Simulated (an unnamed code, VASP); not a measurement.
# WS2 (Tungstenite) in two plane-wave programs, part 2 of 2

One calculation is typed for both programs; each brings its own data sets. How far apart do they land? The cell is taken from a series of runs on this material, whose earlier steps may have relaxed, scaled, displaced or heated it; both programs get it as it stands. Other levels of theory on this material are compared in a session of their own.

VASP 6.6.1 and the unnamed code.

So far. Step 2 (unnamed code: single point, r2SCAN with rVV10): The run ends at a pressure of -1.29 GPa, with forces up to 0.0099 eV/Å.

## 3. VASP: single point, r2SCAN with rVV10

Level of this step: r2SCAN with rVV10, no spin polarisation; plane waves and PAW (W, S) (VASP).

The same cell, functional and mesh now go to VASP, with its own data sets.

Lines of VASP's logs that name or quote its potential files are left out.

Contents of INCAR:

```
SYSTEM = WS2
PREC = Accurate
ENCUT = 660
EDIFF = 1E-06
NELM = 120
ISMEAR = 0
SIGMA = 0.01
LREAL = .FALSE.
ALGO = Normal
METAGGA = R2SCAN
LUSE_VDW = .TRUE.
IVDW_NL = 2
BPARAM = 11.95
CPARAM = 0.0093
LASPH = .TRUE.
NBANDS = 24
LORBIT = 11
LWAVE = .FALSE.
LCHARG = .FALSE.
ISIF = 2
GGA_COMPAT = .FALSE.
EFERMI = MIDGAP
LMIXTAU = .TRUE.
KPAR = 2
```

Contents of POSCAR:

```
WS2
1.0
    3.1800000000      0.0000000000      0.0000000000
   -1.5900000000      2.7539607840      0.0000000000
    0.0000000000      0.0000000000     14.1000000000
W S
2 4
Direct
    0.3333333332      0.6666666668      0.1932624113
    0.6666666666      0.3333333334      0.6932624113
    0.3333333332      0.6666666668      0.5824468084
    0.6666666666      0.3333333334      0.0824468084
    0.3333333332      0.6666666668      0.8040780142
    0.6666666666      0.3333333334      0.3040780142
```

Contents of KPOINTS:

```
Automatic mesh
0
Gamma
12 12 2
0 0 0
```

The projector-augmented-wave data sets are W and S (PBE family, release 64).

Launch:

```sh
> mpirun -np 2 vasp_std
```

Numbers of over 12 decimals in the logs are rounded to 6 here.

Output:

```text
[banner, memory and clock lines left out]
running    2 mpi-ranks, on    1 nodes
 distrk:  each k-point on    1 cores,    2 groups
 distr:  one band on    1 cores,    1 groups

 POSCAR found type information on POSCAR W S
 POSCAR found :  2 types and       6 ions
|                                                                             |
|               ----> ADVICE to this user running VASP <----                  |
|                                                                             |
|     You have switched on vdW-DFT.                                           |
|     This routine was written and supplied by Jiri Klimes. We recommend      |
|     that you carefully read and cite the following publications:            |
|       J. Klimes, D.R. Bowler, A. Michelides                                 |
|          J. Phys.: Cond Matt. 22 022201 (2010)                              |
|       J. Klimes, D.R. Bowler, A. Michelides                                 |
|          Phys. Rev. B. 83, 195131 (2011)                                    |
|     and references therein.                                                 |
|                                                                             |

|                                                                             |
|               ----> ADVICE to this user running VASP <----                  |
|                                                                             |
|     You enforced a specific xc type in the INCAR file but a different       |
|     [... a line on the potential file left out ...]
|     I HOPE YOU KNOW WHAT YOU ARE DOING!                                     |
|                                                                             |

 LDA part: xc-table for (None), standard interpolation
 POSCAR, INCAR and KPOINTS ok, starting setup
 FFT: planning ... GRIDC
 FFT: planning ... GRID_SOFT
 FFT: planning ... GRID
 WAVECAR not read
 entering main loop
       N       E                     dE             d eps       ncg     rms          rms(c)
Total rVV10 correction in eV:      0.7885228    47.2063438
Total rVV10 correction in eV:      0.7885228    47.2063438
DAV:   1     0.138903861164E+03    0.13890E+03   -0.18593E+04  1824   0.163E+03
DAV:   2    -0.125717708665E+03   -0.26462E+03   -0.25454E+03  2432   0.318E+02
DAV:   3    -0.145900351724E+03   -0.20183E+02   -0.19929E+02  2488   0.821E+01
DAV:   4    -0.146394552801E+03   -0.49420E+00   -0.49317E+00  2544   0.141E+01
DAV:   5    -0.146405092213E+03   -0.10539E-01   -0.10533E-01  2552   0.191E+00    0.363E+01
Total rVV10 correction in eV:      0.7982738    47.2063436
Total rVV10 correction in eV:      0.7982738    47.2063436
DAV:   6    -0.144905599796E+03    0.14995E+01   -0.12247E+01  2584   0.180E+01    0.195E+01
Total rVV10 correction in eV:      0.7823688    47.2063436
Total rVV10 correction in eV:      0.7823688    47.2063436
DAV:   7    -0.140568516323E+03    0.43371E+01   -0.43676E+00  2472   0.132E+01    0.100E+01
Total rVV10 correction in eV:      0.7880339    47.2063436
Total rVV10 correction in eV:      0.7880339    47.2063436
DAV:   8    -0.140744344147E+03   -0.17583E+00   -0.64001E-01  2552   0.569E+00    0.756E-01
Total rVV10 correction in eV:      0.7927784    47.2063436
Total rVV10 correction in eV:      0.7927784    47.2063436
DAV:   9    -0.139974218666E+03    0.77013E+00   -0.14894E-01  2440   0.261E+00    0.531E-01
Total rVV10 correction in eV:      0.7950157    47.2063436
Total rVV10 correction in eV:      0.7950157    47.2063436
DAV:  10    -0.139789714402E+03    0.18450E+00   -0.45746E-02  2112   0.199E+00    0.493E-01
Total rVV10 correction in eV:      0.7979250    47.2063436
Total rVV10 correction in eV:      0.7979250    47.2063436
DAV:  11    -0.139600396282E+03    0.18932E+00   -0.13812E-01  2112   0.292E+00    0.389E-01
Total rVV10 correction in eV:      0.7983098    47.2063436
Total rVV10 correction in eV:      0.7983098    47.2063436
DAV:  12    -0.139604818703E+03   -0.44224E-02   -0.51924E-03  2392   0.724E-01    0.305E-01
Total rVV10 correction in eV:      0.8002422    47.2063436
Total rVV10 correction in eV:      0.8002422    47.2063436
DAV:  13    -0.139600329762E+03    0.44889E-02   -0.82195E-03  1896   0.752E-01    0.319E-01
Total rVV10 correction in eV:      0.8053851    47.2063436
Total rVV10 correction in eV:      0.8053851    47.2063436
DAV:  14    -0.139520402979E+03    0.79927E-01   -0.11638E-01  2128   0.254E+00    0.251E-01
Total rVV10 correction in eV:      0.8052219    47.2063436
Total rVV10 correction in eV:      0.8052219    47.2063436
DAV:  15    -0.139520769702E+03   -0.36672E-03   -0.19729E-03  2352   0.296E-01    0.254E-01
Total rVV10 correction in eV:      0.8051092    47.2063436
Total rVV10 correction in eV:      0.8051092    47.2063436
DAV:  16    -0.139520619914E+03    0.14979E-03   -0.22375E-04  2216   0.130E-01    0.258E-01
Total rVV10 correction in eV:      0.8058197    47.2063436
Total rVV10 correction in eV:      0.8058197    47.2063436
DAV:  17    -0.139521251223E+03   -0.63131E-03   -0.37923E-04  1960   0.195E-01    0.248E-01
Total rVV10 correction in eV:      0.8100726    47.2063436
Total rVV10 correction in eV:      0.8100726    47.2063436
DAV:  18    -0.139520692479E+03    0.55874E-03   -0.29905E-03  2112   0.421E-01    0.677E-01
Total rVV10 correction in eV:      0.8092794    47.2063436
Total rVV10 correction in eV:      0.8092794    47.2063436
DAV:  19    -0.139521391231E+03   -0.69875E-03   -0.14549E-03  2120   0.356E-01    0.671E-01
Total rVV10 correction in eV:      0.8094501    47.2063436
Total rVV10 correction in eV:      0.8094501    47.2063436
DAV:  20    -0.139521446952E+03   -0.55721E-04   -0.76030E-05  2216   0.682E-02    0.660E-01
Total rVV10 correction in eV:      0.8096128    47.2063436
Total rVV10 correction in eV:      0.8096128    47.2063436
DAV:  21    -0.139521399535E+03    0.47417E-04   -0.22923E-05  2176   0.445E-02    0.661E-01
Total rVV10 correction in eV:      0.8102904    47.2063436
Total rVV10 correction in eV:      0.8102904    47.2063436
DAV:  22    -0.139521153562E+03    0.24597E-03   -0.55601E-04  1912   0.212E-01    0.624E-01
Total rVV10 correction in eV:      0.8102224    47.2063436
Total rVV10 correction in eV:      0.8102224    47.2063436
DAV:  23    -0.139521337947E+03   -0.18438E-03   -0.29568E-04  1920   0.161E-01    0.526E-01
Total rVV10 correction in eV:      0.8103701    47.2063436
Total rVV10 correction in eV:      0.8103701    47.2063436
DAV:  24    -0.139521295079E+03    0.42868E-04   -0.20028E-05  2376   0.307E-02    0.489E-01
Total rVV10 correction in eV:      0.8106448    47.2063436
Total rVV10 correction in eV:      0.8106448    47.2063436
DAV:  25    -0.139521268741E+03    0.26338E-04   -0.39853E-05  2200   0.471E-02    0.333E-01
Total rVV10 correction in eV:      0.8109935    47.2063436
Total rVV10 correction in eV:      0.8109935    47.2063436
DAV:  26    -0.139521240224E+03    0.28517E-04   -0.86711E-05  2168   0.630E-02    0.172E-01
Total rVV10 correction in eV:      0.8110964    47.2063436
Total rVV10 correction in eV:      0.8110964    47.2063436
DAV:  27    -0.139521243558E+03   -0.33344E-05   -0.13403E-05  2200   0.355E-02    0.116E-01
Total rVV10 correction in eV:      0.8112404    47.2063436
Total rVV10 correction in eV:      0.8112404    47.2063436
DAV:  28    -0.139521240054E+03    0.35046E-05   -0.10642E-05  1952   0.299E-02    0.798E-02
Total rVV10 correction in eV:      0.8113542    47.2063436
Total rVV10 correction in eV:      0.8113542    47.2063436
DAV:  29    -0.139521252608E+03   -0.12555E-04   -0.47458E-06  2048   0.170E-02    0.371E-02
Total rVV10 correction in eV:      0.8114065    47.2063436
Total rVV10 correction in eV:      0.8114065    47.2063436
DAV:  30    -0.139521264432E+03   -0.11823E-04   -0.59009E-06  1920   0.242E-02    0.117E-02
Total rVV10 correction in eV:      0.8114114    47.2063436
Total rVV10 correction in eV:      0.8114114    47.2063436
DAV:  31    -0.139521265794E+03   -0.13620E-05   -0.72156E-07  1528   0.697E-03    0.539E-03
Total rVV10 correction in eV:      0.8113895    47.2063436
Total rVV10 correction in eV:      0.8113895    47.2063436
DAV:  32    -0.139521265078E+03    0.71565E-06   -0.36015E-07  1080   0.499E-03
Total rVV10 correction in eV:      0.8114034    47.2063436
Total rVV10 correction in eV:      0.8114034    47.2063436
Total rVV10 correction in eV:      0.8114016    47.2063436
Total rVV10 correction in eV:      0.8114016    47.2063436
   1 F= -.13952127E+03 E0= -.13952127E+03  d E =0.000000E+00
```

Parts of OUTCAR (step 3):

```text
ion  position               nearest neighbor table
   1  0.333  0.667  0.193-   4 2.41   6 2.41   4 2.41   6 2.41   4 2.41   6 2.41
   2  0.667  0.333  0.693-   3 2.41   5 2.41   3 2.41   5 2.41   3 2.41   5 2.41
   3  0.333  0.667  0.582-   2 2.41   2 2.41   2 2.41
   4  0.667  0.333  0.082-   1 2.41   1 2.41   1 2.41
   5  0.333  0.667  0.804-   2 2.41   2 2.41   2 2.41
   6  0.667  0.333  0.304-   1 2.41   1 2.41   1 2.41

  LATTYP: Found a hexagonal cell.
 ALAT       =     3.1800000000
 C/A-ratio  =     4.4339622642

 Subroutine GETGRP returns: Found 24 space group operations
 (whereof  6 operations were pure point group operations)

The static configuration has the point symmetry C_3v.
 The point group associated with its full space group is D_6h.

 Found     38 irreducible k-points:

   k-points           NKPTS =     38   k-points in BZ     NKDIM =     38   number of bands    NBANDS=     24

   dimension x,y,z NGX =    28 NGY =   28 NGZ =  120
   dimension x,y,z NGXF=    56 NGYF=   56 NGZF=  240

   ENCUT  =  660.0 eV  48.51 Ry    6.96 a.u.   6.66  6.66 29.54*2*pi/ulx,y,z

   NELECT =      36.0000    total number of electrons

 k-points in reciprocal lattice and weights: Automatic mesh
   0.00000000  0.00000000  0.00000000       0.003
   0.08333333  0.00000000  0.00000000       0.021
   0.16666667 -0.00000000  0.00000000       0.021
   0.25000000  0.00000000  0.00000000       0.021
   0.33333333  0.00000000  0.00000000       0.021
   0.41666667 -0.00000000  0.00000000       0.021
   0.50000000  0.00000000  0.00000000       0.010
   0.08333333  0.08333333  0.00000000       0.021
   0.16666667  0.08333333  0.00000000       0.042
[...]
0.33333333  0.25000000  0.50000000       0.042
   0.33333333  0.33333333  0.50000000       0.007

 average (electrostatic) potential at core
       1 -47.3464       2 -47.3464       3 -90.4029       4 -90.4029       5 -90.4029
       6 -90.4029

 E-fermi :   5.0733

 k-point     1 :       0.0000    0.0000    0.0000
  band No.  band energies     occupation
    ...
     14       2.2191      2.00000
     15       2.2191      2.00000
     16       2.2203      2.00000
     17       3.6424      2.00000
     18       4.2615      2.00000
     19       7.0472      0.00000
     20       7.0472      0.00000
     21       7.0494      0.00000
     22       7.0494      0.00000
     23       7.1877      0.00000
    ...

 k-point     2 :       0.0833    0.0000    0.0000
  band No.  band energies     occupation
    ...
     14       2.0348      2.00000
     15       2.3147      2.00000
     16       2.6698      2.00000
     17       3.6234      2.00000
     18       4.1353      2.00000
     19       6.8649      0.00000
     20       6.9432      0.00000
     21       6.9868      0.00000
     22       7.0146      0.00000
     23       7.0769      0.00000
    ...

 k-point     3 :       0.1667   -0.0000    0.0000
  band No.  band energies     occupation
    ...
     14       1.6025      2.00000
     15       2.2908      2.00000
     16       2.7039      2.00000
     17       3.4651      2.00000
     18       3.7151      2.00000
     19       6.3215      0.00000
     20       6.7675      0.00000
     21       6.8374      0.00000
     22       6.8757      0.00000
     23       6.9179      0.00000
    ...

  Total       -1.1825546     -1.1825546     -1.5030645      0.0000000      0.0000000      0.0000000
  in kB      -15.3436190    -15.3436190    -19.5022272      0.0000000      0.0000000      0.0000000
  external PRESSURE =     -16.7298217 kB  Pullay stress =       0.0000000 kB

  energy-cutoff  :      660.00
  volume of cell :      123.48
      direct lattice vectors                 reciprocal lattice vectors
     3.180000000  0.000000000  0.000000000     0.314465409  0.181556688  0.000000000
    -1.590000000  2.753960784  0.000000000     0.000000000  0.363113377  0.000000000
     0.000000000  0.000000000 14.100000000     0.000000000  0.000000000  0.070921986

 POSITION                                       TOTAL-FORCE (eV/Angst)
 -----------------------------------------------------------------------------------
     -0.00000      1.83597      2.72500         0.000000     -0.000000      0.000000
      1.59000      0.91799      9.77500         0.000000     -0.000000      0.000000
     -0.00000      1.83597      8.21250        -0.000000      0.000000      0.029295
      1.59000      0.91799      1.16250         0.000000     -0.000000      0.029295
     -0.00000      1.83597     11.33750        -0.000000      0.000000     -0.029295
      1.59000      0.91799      4.28750        -0.000000     -0.000000     -0.029295
 -----------------------------------------------------------------------------------
    total drift:                                0.000001     -0.000000     -0.000012

  FREE ENERGIE OF THE ION-ELECTRON SYSTEM (eV)
  ---------------------------------------------------
  free  energy   TOTEN  =      -139.5212650780 eV

  energy  without entropy=     -139.5212650780  energy(sigma->0) =     -139.52126508

 total charge
# of ion       s       p       d       tot
------------------------------------------
    1        0.542   0.714   4.238   5.493
    2        0.542   0.714   4.238   5.493
    3        1.349   2.379   0.000   3.728
    4        1.349   2.379   0.000   3.728
    5        1.349   2.379   0.000   3.728
    6        1.349   2.379   0.000   3.728
--------------------------------------------------
tot          6.481  10.941   8.476  25.898

[... 3 further parts left out ...]
```

The run ends at a pressure of -1.67 GPa, with forces up to 0.029 eV/Å.

## 4. Comparison

Known differences besides the potentials themselves: VASP keeps PBE cores, the unnamed code makes them for the functional; fixed occupations in the unnamed code, narrow Gaussian smearing in VASP; the data sets hold 80 valence electrons in the unnamed code (on PAW files that the input asks for by source) and 36 in VASP; the cutoff is 950 eV in the unnamed code and 660 eV in VASP. Total energies have different zeros and are not compared.

The two programs side by side:

| quantity | unnamed code | VASP | difference |
| --- | --- | --- | --- |
| pressure (GPa) | -1.29 | -1.67 | +0.38 |
| gap on the k mesh (eV) | 1.605 | 1.624 | -0.018 |

The largest component of a force difference here is 39 meV/Å. A gap on the mesh is an upper bound, since the band edges may lie between its points; neither run holds spin-orbit coupling, which can move the band edges of a compound of W.

## 5. What came out

```json
{
  "r.m.s. force difference (single point, r2SCAN with rVV10)": "18 meV/Å"
}
```

In words: The r.m.s. force difference is 18 meV/Å (single point, r2SCAN with rVV10), beyond the 12 meV/Å picked in this series as the mark of a large difference. The data sets hold unlike numbers of valence electrons (80 in the unnamed code and 36 in VASP), so part of the differences may come from the potentials. What causes the difference of the single point, r2SCAN with rVV10 pair stays open here. 5 further pairs of this series are not shown here. How closely two codes agree says nothing of how well the functional describes the real material.

[Lines on the potential files, build, host, timing and source positions are cut from VASP's logs without a mark.]

[Logs are printed without paths, hosts, clocks, repeated set-up lines and the standing remarks that a program may print on its own settings, such as how far it seeks lower states.]

[Hosts, paths, dates, database ids (printed as entryN), source tags and the programs' standing remarks are cut or masked in the printed files.]

[VASP runs that did not converge can be left out without a line of their own.]
